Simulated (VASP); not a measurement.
# B6HW3C in VASP: single point with PBEsol

Aim: the single point of B6HW3C with PBEsol.

Program: VASP 6.6.1. These are calculated values, not measurements. Logs are shortened: lines on timing, memory, paths and dates and some standing lists are left out, and cuts for length are marked.

## (1) The cell of the first run

The cell holds a slab with vacuum, 11 atoms: a = 3.010 Å, b = 3.317 Å, c = 27.051 Å, α = 90.00°, β = 90.00°, γ = 90.00°.

## (2) Single point, PBEsol

INCAR

```
SYSTEM = B6HW3C
PREC = Accurate ; ENCUT = 520
EDIFF = 1E-6 ; ISMEAR = 0
SIGMA = 0.1 ; LREAL = .FALSE.
LASPH = .TRUE. ; NELM = 100
ALGO = Normal ; ISIF = 2
LWAVE = .FALSE. ; LCHARG = .FALSE.
LDIPOL = .TRUE. ; IDIPOL = 3
DIPOL = 0.5 0.5 0.474 ; GGA = PS
NBANDS = 44
```

KPOINTS

```
regular mesh
0
G
  10 9 1
  0 0 0
```

POSCAR

```
B6HW3C
1.0
    3.0098682810      0.0000000000      0.0000000000
    0.0000000000      3.3167931255      0.0000000000
    0.0000000000      0.0000000000     27.0509930490
B W C H
6 3 1 1
Direct
    0.0000000000      0.5000000000      0.3142213665
    0.0000000000      0.5000000000      0.3784610880
    0.5000000000      0.5000000000      0.4105809488
    0.4999403426      0.5003307782      0.4741505489
   -0.0000316632      0.5003134744      0.5074704354
   -0.0000985454      0.5004324487      0.5726023474
    0.5000000000      0.0000000000      0.3463412273
    0.0000272536      0.0003483155      0.4454096059
    0.4999529110      0.0003801991      0.5373303057
    0.4999279290      0.5005295077      0.5952534790
    0.5000194680      0.5006272235      0.6359636283
```

Potentials or basis: VASP PAW PBE potentials, release 64 (B, W_sv, C, H).

Launch:

```
$ cat potpaw_PBE.64/B/POTCAR potpaw_PBE.64/W_sv/POTCAR potpaw_PBE.64/C/POTCAR potpaw_PBE.64/H/POTCAR > POTCAR
$ mpirun -np 1 vasp_std > vasp.out
```

OUTCAR:

```text
SYSTEM = B6HW3C
   PREC = Accurate
   ENCUT = 520
   EDIFF = 1E-6
   ISMEAR = 0
   LREAL = .FALSE.
   LASPH = .TRUE.
   NELM = 100
   ISIF = 2
   GGA = PS

 ion  position               nearest neighbor table
   1  0.000  0.500  0.314-   2 1.74   7 2.40   7 2.40   7 2.40   7 2.40
   2  0.000  0.500  0.378-   1 1.74   3 1.74   3 1.74   7 2.40   7 2.40   7 2.40   7 2.40   8 2.45
                             8 2.46
   3  0.500  0.500  0.411-   4 1.72   2 1.74   2 1.74   7 2.40   7 2.40   8 2.43   8 2.43   8 2.43
                             8 2.43
   4  0.500  0.500  0.474-   3 1.72   5 1.75   5 1.75   8 2.37   8 2.37   8 2.37   8 2.37   9 2.38
                             9 2.38
   5  1.000  0.500  0.507-   4 1.75   4 1.75   6 1.76   8 2.36   8 2.36   9 2.38   9 2.38   9 2.38
                             9 2.38
   6  1.000  0.500  0.573-  10 1.62  10 1.62   5 1.76   9 2.43   9 2.43   9 2.43   9 2.43
   7  0.500  0.000  0.346-   3 2.40   3 2.40   2 2.40   2 2.40   2 2.40   2 2.40   1 2.40   1 2.40
                             1 2.40   1 2.40   8 3.07   8 3.07
   8  0.000  0.000  0.445-   5 2.36   5 2.36   4 2.37   4 2.37   4 2.37   4 2.37   3 2.43   3 2.43
                             3 2.43   3 2.43   2 2.45   2 2.46   9 2.91   9 2.91   7 3.07   7 3.07
   9  0.500  0.000  0.537-  10 2.28  10 2.28   5 2.38   5 2.38   5 2.38   5 2.38   4 2.38   4 2.38
                             6 2.43   6 2.43   6 2.43   6 2.43   8 2.91   8 2.91
  10  0.500  0.501  0.595-  11 1.10   6 1.62   6 1.62   9 2.28   9 2.28
  11  0.500  0.501  0.636-  10 1.10

  LATTYP: Found a simple orthorhombic cell.
 ALAT       =     3.0098682810
 B/A-ratio  =     1.1019728493
 C/A-ratio  =     8.9874341744

  Lattice vectors:

 A1 = (   3.0098682810,   0.0000000000,   0.0000000000)
 A2 = (   0.0000000000,   3.3167931255,   0.0000000000)
 A3 = (   0.0000000000,   0.0000000000,  27.0509930490)

Analysis of symmetry for initial positions (statically):
=====================================================================
 Subroutine PRICEL returns:
 Original cell was already a primitive cell.

 Routine SETGRP: Setting up the symmetry group for a
 simple orthorhombic supercell.

 Subroutine GETGRP returns: Found  1 space group operations
 (whereof  1 operations were pure point group operations)
 out of a pool of  8 trial point group operations.

The static configuration has the point symmetry C_1 .

Analysis of symmetry for dynamics (positions and initial velocities):
=====================================================================
 Subroutine PRICEL returns:
 Original cell was already a primitive cell.

 Routine SETGRP: Setting up the symmetry group for a
 simple orthorhombic supercell.

 Subroutine GETGRP returns: Found  1 space group operations
 (whereof  1 operations were pure point group operations)
 out of a pool of  8 trial point group operations.

The dynamic configuration has the point symmetry C_1 .

 Subroutine INISYM returns: Found  1 space group operations
 (whereof  1 operations are pure point group operations),
 and found     1 'primitive' translations

----------------------------------------------------------------------------------------

                                     Primitive cell

  volume of cell :     270.0531

  direct lattice vectors                    reciprocal lattice vectors
     3.009868281  0.000000000  0.000000000     0.332240453  0.000000000  0.000000000
     0.000000000  3.316793125  0.000000000     0.000000000  0.301496042  0.000000000
     0.000000000  0.000000000 27.050993049     0.000000000  0.000000000  0.036967220

  length of vectors
     3.009868281  3.316793125 27.050993049     0.332240453  0.301496042  0.036967220

  position of ions in fractional coordinates (direct lattice)
     0.000000000  0.500000000  0.314221366
     0.000000000  0.500000000  0.378461088
     0.500000000  0.500000000  0.410580949
     0.499940343  0.500330778  0.474150549
     0.999968337  0.500313474  0.507470435
     0.999901455  0.500432449  0.572602347
     0.500000000  0.000000000  0.346341227
     0.000027254  0.000348315  0.445409606
     0.499952911  0.000380199  0.537330306
     0.499927929  0.500529508  0.595253479
     0.500019468  0.500627223  0.635963628

  ion indices of the primitive-cell ions
   primitive index   ion index
                 1           1
[... 26 lines left out ...]
  Length of vectors
     0.033224045  0.033499560  0.036967220

  Shift w.r.t. Gamma in fractional coordinates (k-lattice)
     0.000000000  0.000000000  0.000000000

 Subroutine IBZKPT returns following result:
 ===========================================

 Found     46 irreducible k-points:

 Following reciprocal coordinates:
            Coordinates               Weight
  0.000000  0.000000  0.000000      1.000000
  0.100000  0.000000  0.000000      2.000000
  0.200000  0.000000  0.000000      2.000000
  0.300000  0.000000  0.000000      2.000000
  0.400000  0.000000  0.000000      2.000000
  0.500000  0.000000  0.000000      1.000000
[... 16 lines left out ...]
  0.300000 -0.222222  0.000000      2.000000
  0.400000  0.222222  0.000000      2.000000
 [... further k-points ...]
   k-points           NKPTS =     46   k-points in BZ     NKDIM =     46   number of bands    NBANDS=     44
   number of dos      NEDOS =    301   number of ions     NIONS =     11
   total plane-waves  NPLWV = 141120
   dimension x,y,z NGX =    24 NGY =   28 NGZ =  210
   dimension x,y,z NGXF=    48 NGYF=   56 NGZF=  420
   ions per type =               6   3   1   1
   NGX,Y,Z   is equivalent  to a cutoff of  13.26, 14.03, 12.91 a.u.
   NGXF,Y,Z  is equivalent  to a cutoff of  26.51, 28.07, 25.81 a.u.
 SYSTEM =  B6HW3C
   PREC   = accura    normal or accurate (medium, high low for compatibility)
   ISTART =      0    job   : 0-new  1-cont  2-samecut
   ICHARG =      2    charge: 1-file 2-atom 10-const
   ISPIN  =      1    spin polarized calculation?
   LNONCOLLINEAR =      F non collinear calculations
   LSORBIT =      F    spin-orbit coupling
   LASPH  =      T    aspherical Exc in radial PAW
   ENCUT  =  520.0 eV  38.22 Ry    6.18 a.u.   5.60  6.17 50.30*2*pi/ulx,y,z
   NELM   =    100;   NELMIN=  2; NELMDL= -5     # of ELM steps
   EDIFF  = 0.1E-05   stopping-criterion for ELM
   LREAL  =      F    real-space projection
   EDIFFG = 0.1E-04   stopping-criterion for IOM
   NSW    =      0    number of steps for IOM
   IBRION =     -1    ionic relax: 0-MD 1-quasi-New 2-CG
   NFREE  =      0    steps in history (QN), initial steepest desc. (CG)
   ISIF   =      2    stress and relaxation
   ISYM   =      2    0-nonsym 1-usesym 2-fastsym
   POTIM  = 0.5000    time-step for ionic-motion
   TEBEG  =    0.0;   TEEND  =   0.0 temperature during run
   PSTRESS=    0.0 pullay stress
   NELECT =      65.0000    total number of electrons
   NUPDOWN=      -1.0000    fix difference up-down
   EMIN   =  10.00;   EMAX   =-10.00  energy-range for DOS
   EFERMI =   0.00;   METHOD = LEGACY
   ISMEAR =     0;   SIGMA  =   0.10  broadening in eV -4-tet -1-fermi 0-gaus
   EFERMI_NEDOS =   21; number of points for ismear=-14 and -15
   IALGO  =     38    algorithm
   IMIX   =      4    mixing-type and parameters
     AMIX     =   0.40;   BMIX     =  1.00
     AMIX_MAG =   1.60;   BMIX_MAG =  1.00
  volume/ion in A,a.u.               =      24.55       165.67
  Fermi-wavevector in a.u.,A,eV,Ry     =   1.018348  1.924399 14.109688  1.037033
  Thomas-Fermi vector in A             =   2.151801
   LORBIT       =      0    0 simple, 1 ext, 2 COOP (PROOUT), +10 PAW based schemes
   GGA     = PS    functional components
   LHFCALC =     F    Hartree Fock is set to
   AEXX    =    0.0000 exact exchange contribution
   IVDW    =     0    specifies the selected vdW correction
   LEPSILON=     F    determine dielectric tensor
   LRPA    =     F    only Hartree local field effects (RPA)
 non-spin polarized calculation
 Gauss-broadening in eV      SIGMA  =   0.10
  energy-cutoff  :      520.00
  volume of cell :      270.05
 maximum number of plane-waves:      7343
 NGX is ok and might be reduce to    24
   NGX = 11   NGY = 13   NGZ =101

 dipolmoment           0.000000      0.000000      0.506720 electrons x Angstroem

 number of electron      64.9999996 magnetization

 dipolmoment           0.000000      0.000000     -0.146780 electrons x Angstroem

 Free energy of the ion-electron system (eV)
  ---------------------------------------------------
  ext. energy  EPLUGINS =         0.00000000
  ---------------------------------------------------
  free energy    TOTEN  =       -95.41254204 eV

  energy without entropy =      -95.38649386  energy(sigma->0) =      -95.39951795

 E-fermi :   0.8366     XC(G=0):  -5.1497

 val. band max:        0.8166674392   @ k =   0.0000   0.1111   0.0000
 cond. band min:       0.8401677506   @ k =   0.2000   0.0000   0.0000
 fundamental gap:      0.0235003114
 Fermi energy:         0.8366213558

 k-point     1 :       0.0000    0.0000    0.0000
  band No.  band energies     occupation
      1     -74.2655      2.00000
      2     -74.1507      2.00000
      3     -73.9322      2.00000
      4     -38.7306      2.00000
      5     -38.5879      2.00000
      6     -38.4847      2.00000
[... 1117 lines left out ...]
     43       5.3768      0.00000
     44       6.0571      0.00000

 [... further k-points ...]

------------------------ aborting loop because EDIFF is reached ----------------------------------------

 vacuum level on the upper side and lower side of the slab       (xc-potential included)        -1.490         1.126

  FORCE on cell =-STRESS in cart. coord.  units (eV):
  Direction    XX          YY          ZZ          XY          YZ          ZX
  --------------------------------------------------------------------------------------
  -------------------------------------------------------------------------------------
  Total       -9.6153725     -7.3683494     -0.0615429      0.0000018     -0.0142430      0.0014047
  in kB      -57.0463165    -43.7151233     -0.3651233      0.0000104     -0.0845015      0.0083338
  external PRESSURE =     -33.7088544 kB  Pullay stress =       0.0000000 kB

 VOLUME and BASIS-vectors are now :
 -----------------------------------------------------------------------------
  energy-cutoff  :      520.00
  volume of cell :      270.05
      direct lattice vectors                 reciprocal lattice vectors
     3.009868281  0.000000000  0.000000000     0.332240453  0.000000000  0.000000000
     0.000000000  3.316793125  0.000000000     0.000000000  0.301496042  0.000000000
     0.000000000  0.000000000 27.050993049     0.000000000  0.000000000  0.036967220

 POSITION                                       TOTAL-FORCE (eV/Angst)
 -----------------------------------------------------------------------------------
      0.00000      1.65840      8.50000        -0.000026      0.001052      0.389716
      0.00000      1.65840     10.23775        -0.000110      0.001978      0.013643
      1.50493      1.65840     11.10662        -0.000267      0.004846     -0.072702
      1.50475      1.65949     12.82624         0.001951      0.000161      0.002287
      3.00977      1.65944     13.72758        -0.001514      0.000733     -0.000991
      3.00957      1.65983     15.48946         0.002639     -0.001074      0.012977
      1.50493      0.00000      9.36887         0.000065     -0.003837     -0.394010
      0.00008      0.00116     12.04877        -0.001384     -0.001777     -0.007750
      1.50479      0.00126     14.53532         0.000375      0.000940      0.006639
      1.50472      1.66015     16.10220        -0.000877     -0.002722      0.019246
      1.50499      1.66048     17.20345        -0.000853     -0.000301      0.030945
 -----------------------------------------------------------------------------------
    total drift:                                0.000001      0.000025      0.000073

  FREE ENERGIE OF THE ION-ELECTRON SYSTEM (eV)
  ---------------------------------------------------
  free  energy   TOTEN  =       -95.4125420351 eV

  energy  without entropy=      -95.3864938551  energy(sigma->0) =      -95.39951795

 vacuum level on the upper side and lower side of the slab         3.653         6.316
```

Wall time 33 min (1 thread of Oxide Virtual Turin-like, shared host); peak memory 0.66 GiB.

Results:

| Property | Result |
| --- | --- |
| Free energy | -95.4125 eV |
| Largest force | 0.394 eV/Å |

Forces on the atoms (eV/Å):
```
B    0.000  0.001  0.390
B    0.000  0.002  0.014
B    0.000  0.005 -0.073
B    0.002  0.000  0.002
B   -0.002  0.001 -0.001
B    0.003 -0.001  0.013
W    0.000 -0.004 -0.394
W   -0.001 -0.002 -0.008
W    0.000  0.001  0.007
C   -0.001 -0.003  0.019
H   -0.001  0.000  0.031
```

Levels at points of the mesh, in eV from the Fermi level:
```csv
k point,band 31,band 32,band 33,band 34,band 35,band 36
"(0.00, 0.00, 0.00)",-0.49,0.18,0.20,0.55,0.89,1.26
"(0.50, 0.00, 0.00)",-1.76,-1.28,-1.07,0.27,1.35,1.55
```

Caveat: the PAW data sets were made with another functional, which shifts forces and pressure a little; spin-orbit coupling is left out, which moves the levels of the heavy elements.
